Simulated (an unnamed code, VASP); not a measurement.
# BaTe: VASP beside the unnamed code, part 2 of 2

Aim: how closely do two programs agree when they are given the same cell, functional and k mesh? The cell is taken from a series of VASP runs on this material, whose earlier steps may have relaxed, scaled or displaced it; both programs get it as it stands.

VASP 6.6.1 and the unnamed code.

So far. Step 4 (Comparison): The walks stopped with 0.00 GPa left in the unnamed code and 0.00 GPa in VASP; each walk ends within a tolerance, so the volume difference is uncertain by about these residues over the bulk modulus, most in soft cells.

## Step 5: unnamed code: relaxation of cell and atoms, PBE

Level of this step: the unnamed code beside VASP: Kohn-Sham DFT, plane waves, PBE (unnamed code).

The relaxed volume is the usual yardstick between codes: its relative difference is about their pressure difference at one cell divided by the bulk modulus. The cell compared in this pair holds 87.79 Å³, against 84.62 Å³ for the pair before.

The cell is taken from a series of VASP runs on this material, whose earlier steps may have relaxed, scaled or displaced it; both programs get it as it stands.

Contents of input.yaml:

```yaml
crystal:
  lattice:
    - [0.0, 3.5275864077, 3.5275864077]
    - [3.5275864077, 0.0, 3.5275864077]
    - [3.5275864077, 3.5275864077, 0.0]
  atoms:
    - { symbol: Ba, position: [0.0, 0.0, 0.0] }
    - { symbol: Te, position: [0.5, 0.5, 0.5] }
hamiltonian:
  xc: pbe
  pseudopotentials: { kind: paw }
kpoints:
  mp_grid: { grid: [6, 6, 6] }
scf:
  occupations: { method: gaussian, width: 0.03 }
relax:
  f_tol: 0.01
  max_steps: 60
  cell: { stress_tol: 0.05 }
output:
  forces: true
  stress: true
```

On the command line:

```console
$ dft run input.yaml --threads 4 --pin off --max-ram 9216MiB --backend cpu --events-out ev --progress --plain --runs-dir out
```

Numbers of over 12 decimals in the logs are rounded to 6 here.

The program printed:

```text
[...]
Crystal: 2 atoms, lattice volume = 87.794 Å³
Basis set: ecut = 420 eV, 1687 PW (Γ), exchange–correlation on 72×72×72 points (8 copies of the dense FFT grid, shifted against one another)
Bands: 17, of which v1, the nominal top of the filled ones, is band 13 counted from 1 (12 counted from 0)
Symmetry: 48 space group operations
[...]
k-points: 16 of 216
[...]
0.006772      -0.000000       0.000000
       -0.000000       0.006772      -0.000000
       -0.000000      -0.000000       0.006772
  P = ⅓ Tr σ = 0.0068 GPa (0.068 kbar)
--- Relaxed structure (2 steps of the walk, 2 accepted, 1 SCFs on fresh bases) ---
[...]
cell:  # Å, volume = 88.1304 Å³
    - [0, 3.532091, 3.532091]
    - [3.532091, 0, 3.532091]
    - [3.532091, 3.532091, 0]
  atoms:
    - { symbol: Ba, position: [0, 0, 0] }
    - { symbol: Te, position: [0.5, 0.5, 0.5] }
[key lines of the parts left out:]
SCF converged after 5 iterations
Free energy (F): -12933.137687 eV
Fermi energy:    6.938837 eV
```

Wall time 1.8 s (4 threads of Arm Neoverse V2, shared host); peak memory 0.38 GiB.

## Step 6: VASP: relaxation of cell and atoms, PBE

The same cell, functional, mesh and smearing now go to VASP, with its own data sets and cutoff.

Contents of INCAR:

```
SYSTEM = BaTe
PREC = Accurate
ENCUT = 450
EDIFF = 1E-06
NELM = 100
ISMEAR = 0
SIGMA = 0.03
LREAL = .FALSE.
ALGO = Normal
GGA = PE
NBANDS = 14
LORBIT = 11
LWAVE = .FALSE.
LCHARG = .FALSE.
KPAR = 4
IBRION = 2
NSW = 50
ISIF = 3
EDIFFG = -0.006
```

Contents of POSCAR:

```
BaTe
1.0
    0.0000000000      3.5275864077      3.5275864077
    3.5275864077      0.0000000000      3.5275864077
    3.5275864077      3.5275864077      0.0000000000
Ba Te
1 1
Direct
    0.0000000000      0.0000000000      0.0000000000
    0.5000000000      0.5000000000      0.5000000000
```

Contents of KPOINTS:

```
Automatic mesh
0
Gamma
6 6 6
0 0 0
```

Potentials, in the order of the species: Ba_sv and Te (PBE family, release 64).

On the command line:

```console
$ mpirun -np 4 vasp_std
```

The program printed:

```text
[banner, memory and clock lines left out]
running    4 mpi-ranks, on    1 nodes
[...]
LDA part: xc-table for (Slater+PW92), standard interpolation
 POSCAR, INCAR and KPOINTS ok, starting setup
[...]
entering main loop
       N       E                     dE             d eps       ncg     rms          rms(c)
DAV:   1     0.800371291038E+02    0.80037E+02   -0.58632E+03   448   0.854E+02
DAV:   2    -0.387812682743E+01   -0.83915E+02   -0.77193E+02   616   0.158E+02
DAV:   3    -0.861565007070E+01   -0.47375E+01   -0.47061E+01   576   0.408E+01
DAV:   4    -0.873039998417E+01   -0.11475E+00   -0.11471E+00   576   0.645E+00
[...]
DAV:  11    -0.862702459600E+01   -0.30316E-04   -0.66145E-05   516   0.461E-02    0.205E-02
DAV:  12    -0.862702310612E+01    0.14899E-05   -0.77835E-06   556   0.170E-02    0.509E-03
DAV:  13    -0.862702334148E+01   -0.23536E-06   -0.50273E-07   308   0.380E-03
   1 F= -.86270233E+01 E0= -.86270233E+01  d E =-.862702E+01
[...]
DAV:   4    -0.862855892662E+01   -0.81901E-04   -0.22591E-04   508   0.113E-01    0.756E-02
DAV:   5    -0.862862811642E+01   -0.69190E-04   -0.14350E-04   706   0.670E-02    0.201E-02
DAV:   6    -0.862862862102E+01   -0.50460E-06   -0.31670E-06   532   0.140E-02
   2 F= -.86286286E+01 E0= -.86286286E+01  d E =-.160528E-02
 trial-energy change:   -0.001605  1 .order   -0.001587   -0.003861    0.000688
 step:   0.8519(harm=  0.8488)  dis= 0.00000  next Energy=    -8.628679 (dE=-0.166E-02)
[...]
N       E                     dE             d eps       ncg     rms          rms(c)
DAV:   1    -0.862910111964E+01   -0.47300E-03   -0.11104E-02   574   0.681E-01    0.979E-02
DAV:   2    -0.862877284521E+01    0.32827E-03   -0.56314E-04   520   0.173E-01    0.469E-02
DAV:   3    -0.862866160713E+01    0.11124E-03   -0.38827E-04   678   0.117E-01    0.154E-02
DAV:   4    -0.862866531479E+01   -0.37077E-05   -0.48490E-06   484   0.167E-02    0.110E-02
DAV:   5    -0.862866934569E+01   -0.40309E-05   -0.30419E-06   576   0.978E-03    0.288E-03
DAV:   6    -0.862866960203E+01   -0.25635E-06   -0.12622E-07   224   0.276E-03
   3 F= -.86286696E+01 E0= -.86286696E+01  d E =-.164626E-02
[...]
reached required accuracy - stopping structural energy minimisation
```

From OUTCAR (step 6):

```text
  Total        0.0036261      0.0036261      0.0036261      0.0000000      0.0000000     -0.0000000
  in kB        0.0652409      0.0652409      0.0652409      0.0000000      0.0000000     -0.0000000
  external PRESSURE =       0.0652409 kB  Pullay stress =       0.0000000 kB

 POSITION                                       TOTAL-FORCE (eV/Angst)
 -----------------------------------------------------------------------------------
      0.00000      0.00000      0.00000         0.000000      0.000000      0.000000
      3.54433      3.54433      3.54433        -0.000000     -0.000000     -0.000000
 -----------------------------------------------------------------------------------
    total drift:                                0.000000      0.000000      0.000000

  FREE ENERGIE OF THE ION-ELECTRON SYSTEM (eV)
  ---------------------------------------------------
  free  energy   TOTEN  =        -8.6286696020 eV

  energy  without entropy=       -8.6286696020  energy(sigma->0) =       -8.62866960

[... 2 parts as in an earlier step ...]

[... 2 further parts left out ...]
[key lines of the parts left out:]
E-fermi :   2.1817
```

## Step 7: Side by side

The two programs side by side:

| quantity | unnamed code | VASP | difference |
| --- | --- | --- | --- |
| volume (Å³) | 88.13 | 89.05 | -1.03 % |
| edge a after relaxation, in the typed setting (Å) | 4.995 | 5.012 | -0.35 % |

The walks stopped with 0.01 GPa left in the unnamed code and 0.01 GPa in VASP; each walk ends within a tolerance, so the volume difference is uncertain by about these residues over the bulk modulus, most in soft cells.

## Step 8: Outcome

```
difference in volume (relaxation of cell and atoms, PBEsol) : -1.2 %
difference in volume (relaxation of cell and atoms, PBE)    : -1.0 %
```

**Reading.** The difference in volume is -1.2 % (relaxation of cell and atoms, PBEsol), at about the 1.2 % picked in this series as the mark of a large difference, as far as the stopping tolerances let one tell. Such differences can come from data sets, numerical settings and the points named under the comparisons, not from the functional's error against experiment.

[Lines on the potential files, build, host, timing and source positions are cut from VASP's logs without a mark.]

[Logs are printed without paths, hosts, clocks, repeated set-up lines and the standing remarks that a program may print on its own settings, such as how far it seeks lower states.]

[Hosts, paths, dates, database ids (printed as entryN), source tags and the programs' standing remarks are cut or masked in the printed files.]
